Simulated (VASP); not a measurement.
# CoSi with PBE + D3(BJ) + U: from relaxation to properties, part 2 of 12

What structure does CoSi take at this level, and what are its properties? The start is a computed cell from the Materials Project.

VASP 6.6.1; PBE with D3(BJ), DFT+U (Co d 3 eV), spin-polarised from a ferromagnetic start; plane waves and PAW (Co, Si).

So far: The structure; Relaxing cell and atoms (PBE + D3(BJ) + U).

## 2. Relaxing cell and atoms (PBE + D3(BJ) + U) (continued)

Parts of OUTCAR (step 2):

```text
ion  position               nearest neighbor table
   1  0.854  0.646  0.354-   5 2.30   6 2.31   7 2.31   8 2.31   7 2.40   8 2.40   6 2.40   2 2.70
                             2 2.70   3 2.70   4 2.70   3 2.70   4 2.70
   2  0.646  0.354  0.854-   6 2.30   5 2.31   7 2.31   8 2.31   5 2.40   7 2.40   8 2.40   1 2.70
                             1 2.70   3 2.70   3 2.70   4 2.70   4 2.70
   3  0.354  0.854  0.646-   7 2.30   6 2.31   5 2.31   8 2.31   6 2.40   5 2.40   8 2.40   1 2.70
                             4 2.70   2 2.70   2 2.70   1 2.70   4 2.70
   4  0.146  0.146  0.146-   8 2.30   6 2.31   7 2.31   5 2.31   6 2.40   5 2.40   7 2.40   2 2.70
                             3 2.70   1 2.70   3 2.70   1 2.70   2 2.70
   5  0.157  0.343  0.657-   1 2.30   2 2.31   3 2.31   4 2.31   3 2.40   4 2.40   2 2.40   8 2.71
                             6 2.71   6 2.71   8 2.71   7 2.71   7 2.71
   6  0.343  0.657  0.157-   2 2.30   1 2.31   3 2.31   4 2.31   1 2.40   3 2.40   4 2.40   8 2.71
                             5 2.71   5 2.71   7 2.71   7 2.71   8 2.71
   7  0.657  0.157  0.343-   3 2.30   2 2.31   1 2.31   4 2.31   2 2.40   1 2.40   4 2.40   8 2.71
                             8 2.71   5 2.71   6 2.71   6 2.71   5 2.71
   8  0.843  0.843  0.843-   4 2.30   2 2.31   3 2.31   1 2.31   2 2.40   1 2.40   3 2.40   5 2.71
                             6 2.71   7 2.71   7 2.71   5 2.71   6 2.71

  LATTYP: Found a simple cubic cell.
 ALAT       =     4.3831181000

 Subroutine GETGRP returns: Found 12 space group operations
 (whereof  3 operations were pure point group operations)

The static configuration has the point symmetry C_3 .
 The point group associated with its full space group is T   .

 Found     24 irreducible k-points:

   k-points           NKPTS =     24   k-points in BZ     NKDIM =     24   number of bands    NBANDS=     43

   dimension x,y,z NGX =    30 NGY =   30 NGZ =   30
   dimension x,y,z NGXF=    60 NGYF=   60 NGZF=   60

   ENCUT  =  400.0 eV  29.40 Ry    5.42 a.u.   7.15  7.15  7.15*2*pi/ulx,y,z

   NELECT =      52.0000    total number of electrons

 k-points in reciprocal lattice and weights: Automatic mesh
   0.00000000  0.00000000  0.00000000       0.005
   0.16666667  0.00000000  0.00000000       0.028
   0.33333333  0.00000000  0.00000000       0.028
   0.50000000  0.00000000  0.00000000       0.014
   0.16666667  0.16666667  0.00000000       0.056
   0.33333333  0.16666667  0.00000000       0.056
  -0.16666667  0.33333333  0.00000000       0.056
   0.50000000  0.16666667  0.00000000       0.028
  -0.16666667  0.50000000  0.00000000       0.028
[...]
0.50000000  0.50000000  0.33333333       0.028
   0.50000000  0.50000000  0.50000000       0.005

 Edisp (eV)   -4.21031

atom =   1  type =  1  l = 2

 onsite density matrix

spin component  1

  0.7671  0.0150 -0.0108 -0.0150  0.0049
  0.0150  0.7671  0.0011 -0.0150 -0.0118
 -0.0108  0.0011  0.7999 -0.0097  0.0000
 -0.0150 -0.0150 -0.0097  0.7671 -0.0069
  0.0049 -0.0118  0.0000 -0.0069  0.7999

spin component  2

 occupancies and eigenvectors

  o =  0.7480  v =  0.0000  0.0000  0.0000  0.0000  0.0000  0.7586 -0.2002  0.2658  0.5584 -0.0440      0.0000  0.0000  0.0000  0.0000  0.0000  0.0000  0.0000  0.0000  0.0000  0.0000
  o =  0.7480  v =  0.0000  0.0000  0.0000  0.0000  0.0000 -0.2068  0.7604  0.0440  0.5536  0.2658      0.0000  0.0000  0.0000  0.0000  0.0000  0.0000  0.0000  0.0000  0.0000  0.0000
  o =  0.7480  v =  0.7262 -0.1019  0.2693  0.6242 -0.0099  0.0000  0.0000  0.0000  0.0000  0.0000      0.0000  0.0000  0.0000  0.0000  0.0000  0.0000  0.0000  0.0000  0.0000  0.0000
  o =  0.7480  v = -0.3015  0.7797  0.0099  0.4781  0.2693  0.0000  0.0000  0.0000  0.0000  0.0000      0.0000  0.0000  0.0000  0.0000  0.0000  0.0000  0.0000  0.0000  0.0000  0.0000
  o =  0.7972  v =  0.0000  0.0000  0.0000  0.0000  0.0000  0.5774  0.5774 -0.0000 -0.5774  0.0000      0.0000  0.0000  0.0000  0.0000  0.0000  0.0000  0.0000  0.0000  0.0000  0.0000
  o =  0.7972  v =  0.5774  0.5774 -0.0000 -0.5774  0.0000  0.0000  0.0000  0.0000  0.0000  0.0000      0.0000  0.0000  0.0000  0.0000  0.0000  0.0000  0.0000  0.0000  0.0000  0.0000
  o =  0.8040  v = -0.2149  0.0667  0.9409 -0.1482 -0.2052  0.0000  0.0000  0.0000  0.0000  0.0000      0.0000  0.0000  0.0000  0.0000  0.0000  0.0000  0.0000  0.0000  0.0000  0.0000
  o =  0.8040  v =  0.0470 -0.2097  0.2052 -0.1626  0.9409  0.0000  0.0000  0.0000  0.0000  0.0000      0.0000  0.0000  0.0000  0.0000  0.0000  0.0000  0.0000  0.0000  0.0000  0.0000
  o =  0.8040  v =  0.0000  0.0000  0.0000  0.0000  0.0000 -0.2153  0.0684  0.9392 -0.1469 -0.2129      0.0000  0.0000  0.0000  0.0000  0.0000  0.0000  0.0000  0.0000  0.0000  0.0000
  o =  0.8040  v =  0.0000  0.0000  0.0000  0.0000  0.0000  0.0453 -0.2091  0.2129 -0.1638  0.9392      0.0000  0.0000  0.0000  0.0000  0.0000  0.0000  0.0000  0.0000  0.0000  0.0000

atom =   2  type =  1  l = 2

 onsite density matrix

spin component  1

  0.7671 -0.0150 -0.0108  0.0150  0.0049
 -0.0150  0.7671 -0.0011 -0.0150  0.0118
 -0.0108 -0.0011  0.7999  0.0097  0.0000
  0.0150 -0.0150  0.0097  0.7671  0.0069
  0.0049  0.0118  0.0000  0.0069  0.7999

spin component  2

 occupancies and eigenvectors

  o =  0.7480  v =  0.0000  0.0000  0.0000  0.0000  0.0000  0.3087  0.7806 -0.0072  0.4719 -0.2694      0.0000  0.0000  0.0000  0.0000  0.0000  0.0000  0.0000  0.0000  0.0000  0.0000
  o =  0.7480  v =  0.0000  0.0000  0.0000  0.0000  0.0000  0.7232  0.0943  0.2694 -0.6289 -0.0072      0.0000  0.0000  0.0000  0.0000  0.0000  0.0000  0.0000  0.0000  0.0000  0.0000
  o =  0.7480  v =  0.7736  0.5085  0.2209 -0.2651 -0.1543  0.0000  0.0000  0.0000  0.0000  0.0000      0.0000  0.0000  0.0000  0.0000  0.0000  0.0000  0.0000  0.0000  0.0000  0.0000
  o =  0.7480  v =  0.1405 -0.5997  0.1543 -0.7402  0.2209  0.0000  0.0000  0.0000  0.0000  0.0000      0.0000  0.0000  0.0000  0.0000  0.0000  0.0000  0.0000  0.0000  0.0000  0.0000
  o =  0.7972  v =  0.0000  0.0000  0.0000  0.0000  0.0000  0.5774 -0.5774  0.0000  0.5774 -0.0000      0.0000  0.0000  0.0000  0.0000  0.0000  0.0000  0.0000  0.0000  0.0000  0.0000
  o =  0.7972  v =  0.5774 -0.5774 -0.0000  0.5774  0.0000  0.0000  0.0000  0.0000  0.0000  0.0000      0.0000  0.0000  0.0000  0.0000  0.0000  0.0000  0.0000  0.0000  0.0000  0.0000
  o =  0.8040  v = -0.2118 -0.0545  0.9512  0.1574 -0.1505  0.0000  0.0000  0.0000  0.0000  0.0000      0.0000  0.0000  0.0000  0.0000  0.0000  0.0000  0.0000  0.0000  0.0000  0.0000
[...]
atom =   4  type =  1  l = 2

 onsite density matrix

spin component  1

  0.7671  0.0150  0.0108  0.0150 -0.0049
  0.0150  0.7671 -0.0011  0.0150  0.0118
  0.0108 -0.0011  0.7999 -0.0097 -0.0000
  0.0150  0.0150 -0.0097  0.7671 -0.0069
 -0.0049  0.0118 -0.0000 -0.0069  0.7999

spin component  2

 occupancies and eigenvectors

  o =  0.7480  v =  0.0000  0.0000  0.0000  0.0000  0.0000  0.2655  0.5082 -0.1885 -0.7737 -0.1926      0.0000  0.0000  0.0000  0.0000  0.0000  0.0000  0.0000  0.0000  0.0000  0.0000
  o =  0.7480  v =  0.0000  0.0000  0.0000  0.0000  0.0000  0.7401 -0.6000 -0.1926 -0.1402  0.1885      0.0000  0.0000  0.0000  0.0000  0.0000  0.0000  0.0000  0.0000  0.0000  0.0000
  o =  0.7480  v =  0.7359 -0.6078 -0.1896 -0.1281  0.1915  0.0000  0.0000  0.0000  0.0000  0.0000      0.0000  0.0000  0.0000  0.0000  0.0000  0.0000  0.0000  0.0000  0.0000  0.0000
  o =  0.7480  v =  0.2769  0.4988 -0.1915 -0.7758 -0.1896  0.0000  0.0000  0.0000  0.0000  0.0000      0.0000  0.0000  0.0000  0.0000  0.0000  0.0000  0.0000  0.0000  0.0000  0.0000
  o =  0.7972  v =  0.0000  0.0000  0.0000  0.0000  0.0000 -0.5774 -0.5774  0.0000 -0.5774 -0.0000      0.0000  0.0000  0.0000  0.0000  0.0000  0.0000  0.0000  0.0000  0.0000  0.0000
  o =  0.7972  v = -0.5774 -0.5774 -0.0000 -0.5774 -0.0000  0.0000  0.0000  0.0000  0.0000  0.0000      0.0000  0.0000  0.0000  0.0000  0.0000  0.0000  0.0000  0.0000  0.0000  0.0000
  o =  0.8040  v =  0.1912 -0.0014  0.9594 -0.1898  0.0838  0.0000  0.0000  0.0000  0.0000  0.0000      0.0000  0.0000  0.0000  0.0000  0.0000  0.0000  0.0000  0.0000  0.0000  0.0000
  o =  0.8040  v = -0.1088  0.2200 -0.0838 -0.1112  0.9594  0.0000  0.0000  0.0000  0.0000  0.0000      0.0000  0.0000  0.0000  0.0000  0.0000  0.0000  0.0000  0.0000  0.0000  0.0000
  o =  0.8040  v =  0.0000  0.0000  0.0000  0.0000  0.0000  0.1857  0.0093  0.9542 -0.1950  0.1303      0.0000  0.0000  0.0000  0.0000  0.0000  0.0000  0.0000  0.0000  0.0000  0.0000
  o =  0.8040  v =  0.0000  0.0000  0.0000  0.0000  0.0000 -0.1180  0.2198 -0.1303 -0.1018  0.9542      0.0000  0.0000  0.0000  0.0000  0.0000  0.0000  0.0000  0.0000  0.0000  0.0000

 average (electrostatic) potential at core
       1 -74.9462       2 -74.9462       3 -74.9462       4 -74.9462       5 -76.7941
       6 -76.7941       7 -76.7941       8 -76.7941

 E-fermi :  12.8545

 spin component 1
 k-point     1 :       0.0000    0.0000    0.0000
  band No.  band energies     occupation
    ...
     23      11.8366      1.00000
     24      11.8366      1.00000
     25      12.8070      0.91025
     26      12.8070      0.91025
     27      12.8070      0.91025
     28      15.6811      0.00000
     29      15.6811      0.00000
     30      15.6811      0.00000
     31      16.0859      0.00000
     32      16.0859      0.00000
    ...

 k-point     2 :       0.1667    0.0000    0.0000
  band No.  band energies     occupation
    ...
     22      11.7855      1.00000
     23      11.8579      1.00000
     24      12.0230      1.00000
     25      12.5585      1.00000
     26      12.7270      0.99984
     27      13.3373      0.00000
     28      14.9831      0.00000
     29      15.1100      0.00000
     30      15.3727      0.00000
     31      15.6038      0.00000
    ...

 k-point     3 :       0.3333    0.0000    0.0000
  band No.  band energies     occupation
    ...
     22      11.6610      1.00000
     23      11.9340      1.00000
     24      12.0718      1.00000
     25      12.3899      1.00000
     26      12.5094      1.00000
     27      13.8486      0.00000
     28      14.4200      0.00000
     29      14.6261      0.00000
     30      14.7989      0.00000
     31      16.1129      0.00000
    ...

 k-point     4 :       0.5000    0.0000    0.0000
  band No.  band energies     occupation
    ...
     22      11.5461      1.00000
     23      12.0575      1.00000
     24      12.0575      1.00000
     25      12.3038      1.00000
     26      12.3038      1.00000
     27      13.9788      0.00000
     28      13.9788      0.00000
     29      14.5690      0.00000
     30      14.5690      0.00000
     31      17.4826      0.00000
    ...

 k-point     5 :       0.1667    0.1667    0.0000
  band No.  band energies     occupation
    ...
     22      11.6744      1.00000
     23      11.8187      1.00000
     24      12.0515      1.00000
     25      12.4682      1.00000
     26      12.7767      0.98606
     27      13.4367      0.00000
     28      14.8257      0.00000
     29      14.9204      0.00000
     30      15.3729      0.00000
     31      15.6735      0.00000
    ...

 k-point     6 :       0.3333    0.1667    0.0000
  band No.  band energies     occupation
    ...
     22      11.5381      1.00000
     23      11.8243      1.00000
     24      12.0604      1.00000
     25      12.2680      1.00000
     26      12.5607      1.00000
     27      13.8758      0.00000
     28      14.6163      0.00000
     29      14.7742      0.00000
     30      15.3001      0.00000
     31      15.8481      0.00000
    ...

 Edisp (eV)   -4.21053

  Total       0.03480     0.03480     0.03480    -0.00000    -0.00000    -0.00000
  in kB       0.68421     0.68421     0.68421    -0.00000    -0.00000    -0.00000
  external pressure =        0.68 kB  Pullay stress =        0.00 kB

  energy-cutoff  :      400.00
  volume of cell :       81.49
      direct lattice vectors                 reciprocal lattice vectors
     4.335383654  0.000000000 -0.000000000     0.230660094 -0.000000000 -0.000000000
    -0.000000000  4.335383654 -0.000000000    -0.000000000  0.230660094  0.000000000
     0.000000000 -0.000000000  4.335383654    -0.000000000  0.000000000  0.230660094

 POSITION                                       TOTAL-FORCE (eV/Angst)
 -----------------------------------------------------------------------------------
      3.70347      2.79961      1.53578        -0.003157      0.003157     -0.003157
      2.79961      1.53578      3.70347         0.003157     -0.003157     -0.003157
      1.53578      3.70347      2.79961        -0.003157     -0.003157      0.003157
      0.63191      0.63191      0.63191         0.003157      0.003157      0.003157
      0.67876      1.48893      2.84645        -0.002660      0.002660     -0.002660
      1.48893      2.84645      0.67876         0.002660     -0.002660     -0.002660
      2.84645      0.67876      1.48893        -0.002660     -0.002660      0.002660
      3.65663      3.65663      3.65663         0.002660      0.002660      0.002660
 -----------------------------------------------------------------------------------
    total drift:                                0.000000     -0.000000      0.000000

  FREE ENERGIE OF THE ION-ELECTRON SYSTEM (eV)
  ---------------------------------------------------
  free  energy   TOTEN  =       -48.2174665656 eV

  energy  without entropy=      -48.2160879981  energy(sigma->0) =      -48.21677728

 reached required accuracy - stopping structural energy minimisation

 total charge
# of ion       s       p       d       tot
------------------------------------------
    1        0.457   0.669   7.760   8.886
    2        0.457   0.669   7.760   8.886
    3        0.457   0.669   7.760   8.886
    4        0.457   0.669   7.760   8.886
    5        0.724   0.915   0.000   1.639
    6        0.724   0.915   0.000   1.639
    7        0.724   0.915   0.000   1.639
    8        0.724   0.915   0.000   1.639
--------------------------------------------------
tot          4.724   6.337  31.038  42.099

 magnetization (x)
# of ion       s       p       d       tot
------------------------------------------
    1        0.000   0.000  -0.000  -0.000
    2        0.000   0.000  -0.000  -0.000
    3        0.000   0.000  -0.000  -0.000
    4        0.000   0.000  -0.000  -0.000
    5        0.000  -0.000   0.000   0.000
    6        0.000  -0.000   0.000   0.000
    7        0.000  -0.000   0.000   0.000
    8        0.000  -0.000   0.000   0.000
--------------------------------------------------
tot          0.000   0.000  -0.000  -0.000

[... 1 further part left out ...]
```

The moments of the start collapse, so the state is non-magnetic; other starts or orders were not tried. A U on the itinerant d states of such a compound is hard to justify; it moves the bands at the Fermi level. Dispersion corrections of this kind ignore metallic screening and tend to overbind metals. The run keeps the 12 symmetry operations of its start, so it cannot find a distortion of lower symmetry.

The steps of the relaxation:

```
step  energy less that of the first step (eV)  largest force (eV/Å)  pressure (GPa)  volume (Å³)
   1                                   0.0000                0.0717           -7.80        84.21
   2                                   0.0547                0.1287           11.88        78.11
   3                                  -0.0682                0.0110           -0.16        81.54
   4                                  -0.0682                0.0120            0.02        81.49
   5                                  -0.0682                0.0055            0.07        81.49
```

```
conventional cell, symmetrised  before  after  change
                         a (Å)   4.383  4.335  -1.1 %
                         b (Å)   4.383  4.335  -1.1 %
                         c (Å)   4.383  4.335  -1.1 %
              volume (Å³/atom)   10.53  10.19  -3.2 %
```

Final coordinates:

```
Co Si
1.0
     4.33538    0.00000    0.00000
     0.00000    4.33538    0.00000
     0.00000    0.00000    4.33538
Co Si
4 4
Direct
  0.85424 0.64576 0.35424
  0.64576 0.35424 0.85424
  0.35424 0.85424 0.64576
  0.14576 0.14576 0.14576
  0.15656 0.34344 0.65656
  0.34344 0.65656 0.15656
  0.65656 0.15656 0.34344
  0.84344 0.84344 0.84344
```

Numbers from this step:

```yaml
electrons: 52
bands: 43
irreducible_k_points: 24
symmetry_operations: 12
free_energy_toten: -48.22 eV
energy_at_zero_smearing: -48.22 eV
fermi_energy: 12.85 eV
pressure: 0.06842 GPa
metallic: yes
scf_cycles_over_all_ionic_steps: 48
```

The spin moment in the PAW sphere vanishes on all atoms.

It ends with a largest force of 0.005 eV/Å and a pressure of 0.07 GPa.

Wall times in the study that this comes from, which may hold more runs than are used here (VASP, PBE+U+D3(BJ), spin-polarised, CoSi, 8 atoms, cutoff 400 eV), all on 4 MPI ranks of AMD EPYC 7R43 (Zen 3), shared host:

| run | k-mesh | runs | wall time |
| --- | --- | --- | --- |
| cell relaxation | 6×6×6 | 2 | 35 s to 2.8 min each |
| SCF | 6×6×6 | 8 | 38 s to 3.9 min each |
| SCF and bands | 6×6×6 | 1 | 98 s |
| SCF and DOS | 9×9×9 | 1 | 86 s |
| finite displacements | 7×7×7 | 1 | 14 min |
| SCF and optical response | 9×9×9 | 1 | 3.5 min |

(Part 2 of 12 ends here.)

[Lines on the potential files, build, host, timing and source positions are cut from VASP's logs without a mark.]

[Logs are printed without paths, hosts, clocks, repeated set-up lines and the standing remarks that a program may print on its own settings, such as how far it seeks lower states.]

[Hosts, paths, dates, database ids (printed as entryN), source tags and the programs' standing remarks are cut or masked in the printed files.]

[A measured line is paired with the nearest computed mode of its activity, which favours agreement.]

[In band tables of VASP the shares of atoms and orbitals are scaled to a sum of 1 inside the atoms' spheres.]
